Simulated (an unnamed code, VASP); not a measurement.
# Si: VASP beside the unnamed code

File INCAR:

```
PREC     = Accurate       # precision mode
ENCUT    = 500            # plane-wave cutoff, eV
EDIFF    = 1E-6           # SCF threshold, eV
ISMEAR   = -1             # smearing method
SIGMA    = 0.05           # smearing width, eV
LREAL    = False          # projectors in reciprocal space
LASPH    = True           # aspherical terms in the spheres
NELM     = 120            # most SCF steps
ALGO     = Normal         # electronic algorithm
ISIF     = 2              # what is computed and relaxed
LWAVE    = False          # write WAVECAR
LCHARG   = True           # write CHGCAR
GGA      = PE             # functional
LELF     = True           # ELF
LVHAR    = True         
NBANDS   = 8              # bands
GGA_COMPAT= False
```

Contents of KPOINTS:

```
Automatic mesh
0
Gamma
  12 12 11
```

POSCAR

```
Si
1.0
    2.6378979089      0.0000000000      0.0000000000
   -1.3189489545      2.2844866016      0.0000000000
    0.0000000000      0.0000000000      2.4826883388
Si
1
Direct
    0.0000000000      0.0000000000      0.0000000000
```

The input input.yaml:

```yaml
crystal:
  lattice:
    - [2.6378979089, 0.0, 0.0]
    - [-1.3189489545, 2.2844866016, 0.0]
    - [0.0, 0.0, 2.4826883388]
  atoms:
    - { symbol: Si, position: [0.0, 0.0, 0.0] }
hamiltonian:
  xc: pbe
  pseudopotentials: { kind: paw, paw: { folder: soft_1 } }
kpoints:
  mp_grid: { grid: [12, 12, 11] }
scf:
  occupations: { method: fermi_dirac, width: 0.05 }
output:
  forces: true
  stress: true
  eigenvalues: true
  write_density: true
  write_potential: true
  elf: true
  volumetric_format: npy
```

Alike in both runs: task single point; functional PBE; k mesh 12 × 12 × 11; occupations fermi-dirac, width 0.05 eV; no spin polarisation.

|  | VASP | unnamed code |
| --- | --- | --- |
| version | VASP 6.6.1 | unnamed code |
| potentials or method | VASP PAW PBE potentials, release 64 (Si) | unnamed-code PAW soft_1 |
| plane-wave cutoff (eV) | 500 | 420 |
| valence electrons in the cell | 4 | 4 |

|  | VASP | unnamed code | unnamed code less VASP |
| --- | --- | --- | --- |
| gap on the k mesh at the Fermi level (eV) | none | none | - |
| pressure (GPa) | 0.7 | 0.8 | +0.05 |
| traceless stress, the component that is largest in VASP (GPa) | 2.59 | 2.58 | -0.008 |

A gap of «none» marks a metal or a gap that the smearing closes. The functional is the same, so the differences come from potentials, cutoffs and numerics.

Run times:

- unnamed code: 1 s of wall time on 1 thread of an Intel Xeon at 2.3 GHz, started by `dft run input.yaml --threads 1 --pin off --max-ram 3584MiB --backend cpu --events-out ev --progress --plain --runs-dir out`.

Each run was timed once on a shared host, so it is rough. A time includes anything else that the run computed. The unnamed code was a development build.
